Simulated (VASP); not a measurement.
# CaMnF6 (R-3) in VASP: single point with r2SCAN+U

Aim: the single point of CaMnF6 with r2SCAN+U.

All numbers are computed with VASP 6.6.1; they aren't measurements. Logs are shortened: lines on timing, memory, paths and dates and some standing lists are left out, and cuts for length are marked.

### 1 The cell of the first run

It takes space group R-3 (No. 148, trigonal). Conventional cell: a = 5.241 Å, b = 5.241 Å, c = 14.023 Å, α = 90.00°, β = 90.00°, γ = 120.00°. Within 3.0 Å of Ca (site symmetry -3) lie 6 F at 2.27 Å. Mn (site symmetry -3) has 6 F at 1.81 Å within 2.4 Å. Within 2.4 Å of F (site symmetry 1) lie 1 Mn at 1.81 Å and 1 Ca at 2.27 Å.

### 2 Single point, r2SCAN+U, collinear spin, antiferromagnetic start

Input file POSCAR:

```
CaMnF6
1.0
    5.2411911252      3.0260031070      9.3487611918
    0.0000000000      3.0260031070      9.3487611918
    2.6205955626     -1.5130015536      9.3487611918
Ca Mn F
2 2 12
Direct
    0.7500000000      0.5000000000      0.5000000000
    0.2500000000      0.5000000000      0.5000000000
    0.0000000000      0.0000000000      0.0000000000
    0.5000000000      0.0000000000      0.0000000000
    0.0288853550      0.2112165500      0.6478079400
    0.5288853550      0.2112165500      0.6478079400
    0.3233067050      0.6478079400      0.9167952000
    0.8233067050      0.6478079400      0.9167952000
    0.7401019050      0.0832048000      0.7887834500
    0.2401019050      0.0832048000      0.7887834500
    0.1766932950      0.3521920600      0.0832048000
    0.6766932950      0.3521920600      0.0832048000
    0.4711146450      0.7887834500      0.3521920600
    0.9711146450      0.7887834500      0.3521920600
    0.7598980950      0.9167952000      0.2112165500
    0.2598980950      0.9167952000      0.2112165500
```

Input file INCAR.step1:

```
SYSTEM = CaMnF6
PREC = Accurate ; ENCUT = 520
ISMEAR = -1 ; SIGMA = 0.1
LREAL = Auto ; LASPH = .True.
NELM = 150 ; ISPIN = 2
MAGMOM = 0 0 2.79 -2.79 0.01 -0.01 0.01 -0.01 -0.01 0.01 -0.01 0.01 -0.01 0.01 0.01 -0.01 ; LMAXMIX = 4
LDAU = .True. ; LDAUTYPE = 2
LDAUL = -1 2 -1 ; LDAUU = 0 2.6 0
LDAUJ = 0 0 0 ; NBANDS = 83
GGA = PE ; ALGO = Normal
EDIFF = 1E-4 ; LWAVE = .True.
LCHARG = .False. ; KPAR = 4
```

Input file INCAR.step2:

```
SYSTEM = CaMnF6
PREC = Accurate ; ENCUT = 520
EDIFF = 1E-6 ; ISMEAR = -1
SIGMA = 0.1 ; LREAL = Auto
LASPH = .True. ; NELM = 150
ALGO = Normal ; ISIF = 2
LWAVE = .False. ; LCHARG = .False.
ISPIN = 2 ; MAGMOM = 0 0 2.79 -2.79 0.01 -0.01 0.01 -0.01 -0.01 0.01 -0.01 0.01 -0.01 0.01 0.01 -0.01
LORBIT = 11 ; LMAXMIX = 4
LDAU = .True. ; LDAUTYPE = 2
LDAUL = -1 2 -1 ; LDAUU = 0 2.6 0
LDAUJ = 0 0 0 ; LDAUPRINT = 1
METAGGA = R2SCAN ; LMIXTAU = .True.
NBANDS = 83 ; ISTART = 1
KPAR = 4
```

Input file KPOINTS:

```
regular mesh
0
Gamma
  3 6 6
  0 0 0
```

Potentials or basis: VASP PAW PBE potentials, release 64 (Ca_sv, Mn_pv, F).

The run is started by

```console
cat potpaw_PBE.64/Ca_sv/POTCAR potpaw_PBE.64/Mn_pv/POTCAR potpaw_PBE.64/F/POTCAR > POTCAR
cp INCAR.step1 INCAR
mpirun -np 4 vasp_std > vasp.out
cp INCAR.step2 INCAR
mpirun -np 4 vasp_std > vasp.out
```

OUTCAR:

```text
SYSTEM = CaMnF6
   PREC = Accurate
   ENCUT = 520
   EDIFF = 1E-6
   ISMEAR = -1
   LREAL = Auto
   LASPH = .True.
   NELM = 150
   ISIF = 2
   ISPIN = 2
   LORBIT = 11
   METAGGA = R2SCAN
   ISTART = 1

 ion  position               nearest neighbor table
   1  0.750  0.500  0.500-   5 2.27  13 2.27   9 2.27  15 2.27   7 2.27  11 2.27
   2  0.250  0.500  0.500-   6 2.27  14 2.27  10 2.27  16 2.27   8 2.27  12 2.27
   3  0.000  0.000  0.000-   7 1.81  12 1.81  10 1.81  15 1.81  14 1.81   5 1.81
   4  0.500  0.000  0.000-   8 1.81  11 1.81   9 1.81  16 1.81  13 1.81   6 1.81
   5  0.029  0.211  0.648-   3 1.81   1 2.27
   6  0.529  0.211  0.648-   4 1.81   2 2.27
   7  0.323  0.648  0.917-   3 1.81   1 2.27
   8  0.823  0.648  0.917-   4 1.81   2 2.27
   9  0.740  0.083  0.789-   4 1.81   1 2.27
  10  0.240  0.083  0.789-   3 1.81   2 2.27
  11  0.177  0.352  0.083-   4 1.81   1 2.27
  12  0.677  0.352  0.083-   3 1.81   2 2.27
  13  0.471  0.789  0.352-   4 1.81   1 2.27
  14  0.971  0.789  0.352-   3 1.81   2 2.27
  15  0.760  0.917  0.211-   3 1.81   1 2.27
  16  0.260  0.917  0.211-   4 1.81   2 2.27
[... 7 lines left out ...]
 A1 = (  -2.6205955626,  -1.5130015536,   9.3487611918)
 A2 = (   2.6205955626,  -1.5130015536,   9.3487611918)
 A3 = (   0.0000000000,   3.0260031070,   9.3487611918)

Analysis of symmetry for initial positions (statically):
=====================================================================
 Subroutine PRICEL returns following result:

  LATTYP: Found a trigonal (rhomboedric) cell.
 ALAT       =     5.5683506318
 COS(alpha) =     0.5570274147
[... 12 lines left out ...]
 Subroutine GETGRP returns: Found  6 space group operations
 (whereof  6 operations were pure point group operations)
 out of a pool of 12 trial point group operations.

The static configuration has the point symmetry S_6 .

Analysis of symmetry for dynamics (positions and initial velocities):
=====================================================================
 Subroutine PRICEL returns following result:

  LATTYP: Found a trigonal (rhomboedric) cell.
 ALAT       =     5.5683506318
 COS(alpha) =     0.5570274147
[... 12 lines left out ...]
 Subroutine GETGRP returns: Found  6 space group operations
 (whereof  6 operations were pure point group operations)
 out of a pool of 12 trial point group operations.

The dynamic configuration has the point symmetry S_6 .

Analysis of structural, dynamic, and magnetic symmetry:
=====================================================================
 Subroutine PRICEL returns following result:

[... 239 lines left out ...]
  ext. energy  EPLUGINS =         0.00000000
  ---------------------------------------------------
  free energy    TOTEN  =      -129.71428207 eV

  energy without entropy =     -129.71428205  energy(sigma->0) =     -129.71428206

 E-fermi :  -1.0065     XC(G=0):  -9.5702

 val. band max:       -3.0398029372   @ k =  -0.0000   0.5000  -0.0000
 cond. band min:       1.0006677336   @ k =  -0.0000   0.5000  -0.0000
 fundamental gap:      4.0404706708
 Fermi energy:        -1.0064856009

 spin component 1

 k-point     1 :       0.0000    0.0000    0.0000
  band No.  band energies     occupation
      1     -54.3696      1.00000
      2     -54.3696      1.00000
      3     -54.3653      1.00000
      4     -50.2258      1.00000
      5     -50.2137      1.00000
      6     -50.2136      1.00000
[... 1589 lines left out ...]
     76       7.2922      0.00000
     77       7.3147      0.00000
 Fermi energy:        -1.0064856009

 spin component 2

 k-point     1 :       0.0000    0.0000    0.0000
  band No.  band energies     occupation
      1     -54.3696      1.00000
      2     -54.3696      1.00000
      3     -54.3653      1.00000
      4     -50.2258      1.00000
      5     -50.2137      1.00000
      6     -50.2136      1.00000
[... 1589 lines left out ...]
     76       7.2922      0.00000
     77       7.3147      0.00000
 [bands above 77 left out]

------------------------ aborting loop because EDIFF is reached ----------------------------------------

  FORCE on cell =-STRESS in cart. coord.  units (eV):
  Direction    XX          YY          ZZ          XY          YZ          ZX
  --------------------------------------------------------------------------------------
  -------------------------------------------------------------------------------------
  Total        0.8185495      0.8185495      1.4717485     -0.0000235     -0.0000000     -0.0000000
  in kB        5.8967245      5.8967245     10.6022855     -0.0001693     -0.0000000     -0.0000000
  external PRESSURE =       7.4652448 kB  Pullay stress =       0.0000000 kB

 VOLUME and BASIS-vectors are now :
 -----------------------------------------------------------------------------
  energy-cutoff  :      520.00
  volume of cell :      222.41
      direct lattice vectors                 reciprocal lattice vectors
     5.241191125  3.026003107  9.348761192     0.190796324  0.110156309 -0.035655348
     0.000000000  3.026003107  9.348761192    -0.190796324  0.110156309  0.071310696
     2.620595563 -1.513001554  9.348761192     0.000000000 -0.220312618  0.071310696

 POSITION                                       TOTAL-FORCE (eV/Angst)
 -----------------------------------------------------------------------------------
      5.24119      3.02600     16.36033         0.000000     -0.000000     -0.000000
      2.62060      1.51300     11.68595         0.000000      0.000000     -0.000000
      0.00000      0.00000      0.00000         0.000000      0.000000     -0.000000
      2.62060      1.51300      4.67438         0.000000      0.000000     -0.000000
      1.84904     -0.25359      8.30086        -0.061379      0.107246     -0.071896
      4.46963      1.25942     12.97524        -0.061379      0.107246     -0.071896
[... 8 lines left out ...]
      4.53628      4.75411     17.64962        -0.062189     -0.106779     -0.071896
      1.91569      3.24111     12.97524        -0.062189     -0.106779     -0.071896
 -----------------------------------------------------------------------------------
    total drift:                                0.000000      0.000000      0.000000

  FREE ENERGIE OF THE ION-ELECTRON SYSTEM (eV)
  ---------------------------------------------------
  free  energy   TOTEN  =      -129.7142820716 eV

  energy  without entropy=     -129.7142820484  energy(sigma->0) =     -129.71428206

 total charge

# of ion       s       p       d       tot
------------------------------------------
    1        2.016   5.871   0.187   8.074
    2        2.016   5.871   0.187   8.074
    3        0.381   6.485   4.723  11.589
    4        0.381   6.485   4.723  11.589
    5        1.744   4.387   0.000   6.131
    6        1.744   4.387   0.000   6.131
[... 8 lines left out ...]
   15        1.744   4.387   0.000   6.131
   16        1.744   4.387   0.000   6.131
--------------------------------------------------
tot         25.727  77.350   9.821 112.898

 magnetization (x)

# of ion       s       p       d       tot
------------------------------------------
    1        0.000   0.000   0.000   0.000
    2        0.000   0.000   0.000   0.000
    3        0.010   0.024   2.868   2.903
    4       -0.010  -0.024  -2.868  -2.903
    5        0.000   0.007   0.000   0.007
    6       -0.000  -0.007   0.000  -0.007
[... 8 lines left out ...]
   15        0.000   0.007   0.000   0.007
   16       -0.000  -0.007   0.000  -0.007
--------------------------------------------------
tot          0.000   0.000   0.000   0.000
```

OUTCAR.step1:

```text
SYSTEM = CaMnF6
   PREC = Accurate
   ENCUT = 520
   ISMEAR = -1
   LREAL = Auto
   LASPH = .True.
[... 3505 lines left out ...]
      4.46963      1.25942     12.97524        -0.181543      0.347110     -0.253894
[... 8 lines left out ...]
      4.53628      4.75411     17.64962        -0.209834     -0.330776     -0.253894
      1.91569      3.24111     12.97524        -0.209834     -0.330776     -0.253894
 -----------------------------------------------------------------------------------
    total drift:                                0.000000      0.000000      0.000000

  FREE ENERGIE OF THE ION-ELECTRON SYSTEM (eV)
  ---------------------------------------------------
  free  energy   TOTEN  =       -87.5908995981 eV

  energy  without entropy=      -87.5908992723  energy(sigma->0) =      -87.59089944
```

OSZICAR.step1:

```text
N       E                     dE             d eps       ncg     rms          rms(c)
DAV:   1     0.159189343733E+04    0.15919E+04   -0.72336E+04  6768   0.164E+03
DAV:   2     0.721235664004E+02   -0.15198E+04   -0.14147E+04  7230   0.479E+02
DAV:   3    -0.999835941316E+02   -0.17211E+03   -0.17037E+03  7448   0.174E+02
DAV:   4    -0.105644389232E+03   -0.56608E+01   -0.56376E+01  9437   0.288E+01
DAV:   5    -0.106014384108E+03   -0.36999E+00   -0.36966E+00 10949   0.507E+00    0.493E+01
DAV:   6    -0.878857667104E+02    0.18129E+02   -0.10697E+02  8803   0.639E+01    0.350E+01
DAV:   7    -0.877398645691E+02    0.14590E+00   -0.20980E+01  8183   0.385E+01    0.228E+01
DAV:   8    -0.875622213419E+02    0.17764E+00   -0.25984E+00  7584   0.764E+00    0.109E+01
DAV:   9    -0.876554240784E+02   -0.93203E-01   -0.66017E-01  7703   0.994E+00    0.417E+00
DAV:  10    -0.875859973445E+02    0.69427E-01   -0.39351E-01  7413   0.695E+00    0.898E-01
DAV:  11    -0.875898189446E+02   -0.38216E-02   -0.45442E-02  8792   0.842E-01    0.339E-01
DAV:  12    -0.875902952693E+02   -0.47632E-03   -0.58398E-03  8453   0.375E-01    0.281E-01
DAV:  13    -0.875907265590E+02   -0.43129E-03   -0.71963E-04  7416   0.123E-01    0.747E-02
DAV:  14    -0.875908728669E+02   -0.14631E-03   -0.14726E-04  4616   0.602E-02    0.292E-02
DAV:  15    -0.875908995981E+02   -0.26731E-04   -0.36608E-05  4456   0.374E-02
   1 F= -.87590900E+02 E0= -.87590899E+02  d E =-.325734E-06  mag=    -0.0000
```

It took 1.8 h on 4 MPI ranks of Intel Xeon Platinum 8124M at 3.00GHz (Skylake/Cascade Lake), shared host; peak memory 2 GiB.

What came out:

```
Free energy                                           : -129.7143 eV
Pressure                                              : 0.7 GPa
Largest force                                         : 0.143 eV/Å
Band gap on the k mesh                                : 4.04 eV
Net moment                                            : 0.00 μB per cell
Site moments                                          : Ca +0.00; Mn +2.90, -2.90; F +0.01, -0.01 (each value once) μB
Valence electrons inside the program's atomic spheres : Ca 8.07; Mn 11.59; F 6.13
```

Forces on the atoms (eV/Å):
```
Ca   0.000  0.000  0.000
Ca   0.000  0.000  0.000
Mn   0.000  0.000  0.000
Mn   0.000  0.000  0.000
F   -0.061  0.107 -0.072
F   -0.061  0.107 -0.072
F    0.124  0.000 -0.072
F    0.124  0.000 -0.072
F    0.062  0.107  0.072
F    0.062  0.107  0.072
F   -0.124  0.000  0.072
F   -0.124  0.000  0.072
F    0.061 -0.107  0.072
F    0.061 -0.107  0.072
F   -0.062 -0.107 -0.072
F   -0.062 -0.107 -0.072
```

Stress tensor (GPa, compression positive):
```
0.59 0.00 0.00
0.00 0.59 0.00
0.00 0.00 1.06
```

Levels at points of the mesh, in eV from the valence-band top:
Spin up:
| k point | band 63 | band 64 | band 65 | band 66 | band 67 | band 68 |
| --- | --- | --- | --- | --- | --- | --- |
| (0.00, 0.00, 0.00) | -0.25 | -0.12 | -0.12 | 4.08 | 4.08 | 5.16 |
| (0.00, 0.50, 0.00) | -0.13 | -0.04 | 0.00 | 4.04 | 4.11 | 5.16 |
Spin down:
```
           k point  band 63  band 64  band 65  band 66  band 67  band 68
(0.00, 0.00, 0.00)    -0.25    -0.12    -0.12     4.08     4.08     5.16
(0.00, 0.50, 0.00)    -0.13    -0.04     0.00     4.04     4.11     5.16
```

Eigenvalues of the final occupation matrices:
| site | spin | trace | eigenvalues |
| --- | --- | --- | --- |
| site 3 d | 1 | 3.81 | 0.43 0.43 0.98 0.98 0.98 |
| site 3 d | 2 | 0.94 | 0.10 0.10 0.10 0.32 0.32 |
| site 4 d | 1 | 0.94 | 0.10 0.10 0.10 0.32 0.32 |
| site 4 d | 2 | 3.81 | 0.43 0.43 0.98 0.98 0.98 |

Caveat: the PAW data sets were made with another functional, which shifts forces and pressure a little; an odd mesh through Γ misses points on the zone boundary, where band edges can lie. The state reached can hang on the start; a lower one may exist.
